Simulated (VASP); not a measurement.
Input of a VASP 6.6.1 run:

Contents of INCAR:

```
ALGO = Fast
EDIFF = 1E-7
ENCUT = 520
GGA = PE
ISIF = 2
ISMEAR = -1
IVDW = 12
LASPH = T
LCHARG = F
LREAL = Auto
LWAVE = F
NBANDS = 74
NELECT = 112.0
NELM = 80
PREC = Accurate
SIGMA = 0.05
```

Contents of KPOINTS:

```
k-points
0
Gamma
  2 2 2
```

The input POSCAR:

```
Ca2P2H9O12
1.0
    3.2267570000     -7.7154840000      0.0000000000
    3.2267570000      7.7154840000      0.0000000000
   -2.8497290000      0.0000000000      5.1862720000
Ca H P O
2 9 2 12
Direct
    0.9280537717      0.5474684448      0.8006907466
    0.5495131521      0.9008585765      0.2418114592
    0.7676566683      0.4097659643      0.1500692598
    0.3813179425      0.5283080730      0.7012744414
    0.0202194839      0.9724993409      0.0579221452
    1.0072453419      0.0148254237      0.6417711990
    0.0499421005      0.9005173852      0.2694999414
    0.9065010351      0.0801886482      0.7763572755
    0.4633606037      0.4686486711      0.5228804043
    0.5218668133      0.3902613301      0.3360024310
    0.5737335006      0.7753540341      0.8830234897
    0.4278332842      0.0945554238      0.7879069976
    0.0641407365      0.3804267920      0.2586250779
    0.6346313916      0.3729368563      1.0042280852
    0.3152998909      0.5276391298      0.4688724386
    0.5137501230      0.0835243588      0.5643552826
    0.1227803497      0.5248290092      0.0852635573
    0.1768976362      0.9871902893      0.6326316861
    0.9353610669      0.1174862583      0.1111974073
    0.3533197412      0.9131938852      0.9017459940
    0.8710226394      0.3503812901      0.3496731371
    0.0287817714      0.8715545644      0.0986643200
    0.8791328084     -0.0033393735      0.5797999025
    0.5588042285      0.4381118649      0.5234202911
    0.4798737890      0.6146158220      0.8887694282
```

Potentials or basis: VASP PAW PBE potentials, release 64 (Ca_sv, H, P, O).

Run with:

```bash
$ cat potpaw_PBE.64/Ca_sv/POTCAR potpaw_PBE.64/H/POTCAR potpaw_PBE.64/P/POTCAR potpaw_PBE.64/O/POTCAR > POTCAR
$ mpirun -np 1 vasp_std > vasp.out
```

Task: Predict the band gap on the k mesh.

Result: 4.31 eV, indirect (least direct gap 4.32 eV).

Task: What does it give for the largest force?

Result: 6.215 eV/Å.

Forces in eV/Å, atoms in the order of the input:
```
Ca   0.512  0.748 -1.130
Ca  -0.023 -0.048  0.726
H   -0.828  0.554 -0.355
H   -1.326  0.343 -0.721
H   -0.014  0.840  0.105
H    0.905 -2.310 -0.150
H   -0.433  0.030  2.024
H    0.299 -1.123 -3.171
H    0.329 -0.399  0.036
H   -0.341 -0.292  1.420
H    0.474 -0.702  0.511
P   -1.967 -0.474 -5.877
P   -0.059  1.540 -0.678
O    0.966 -1.009  1.787
O    0.945  1.246 -0.839
O   -0.412 -0.155  3.117
O   -1.344 -0.287  0.719
O    0.481  0.099  0.975
O   -0.433  1.156 -1.088
O    0.381 -1.355  0.929
O    1.638 -1.767 -0.393
O    0.470 -1.188 -1.766
O   -1.478  4.351  3.130
O    0.883 -0.220 -1.896
O    0.374  0.421  2.582
```

Caveat: the k mesh is coarse (spacing up to 0.61 Å⁻¹), so the values aren't converged; the cell carries a net charge on a neutralising background, which shifts energy and pressure; the cell is charged against a uniform background, so pressure and absolute levels hang on convention.

Timing: the PBE+D3(BJ) single point behind this (25 atoms in its input) took 11 min on one MPI rank of Intel Xeon Platinum 8375C (Ice Lake). The host was shared with other jobs.
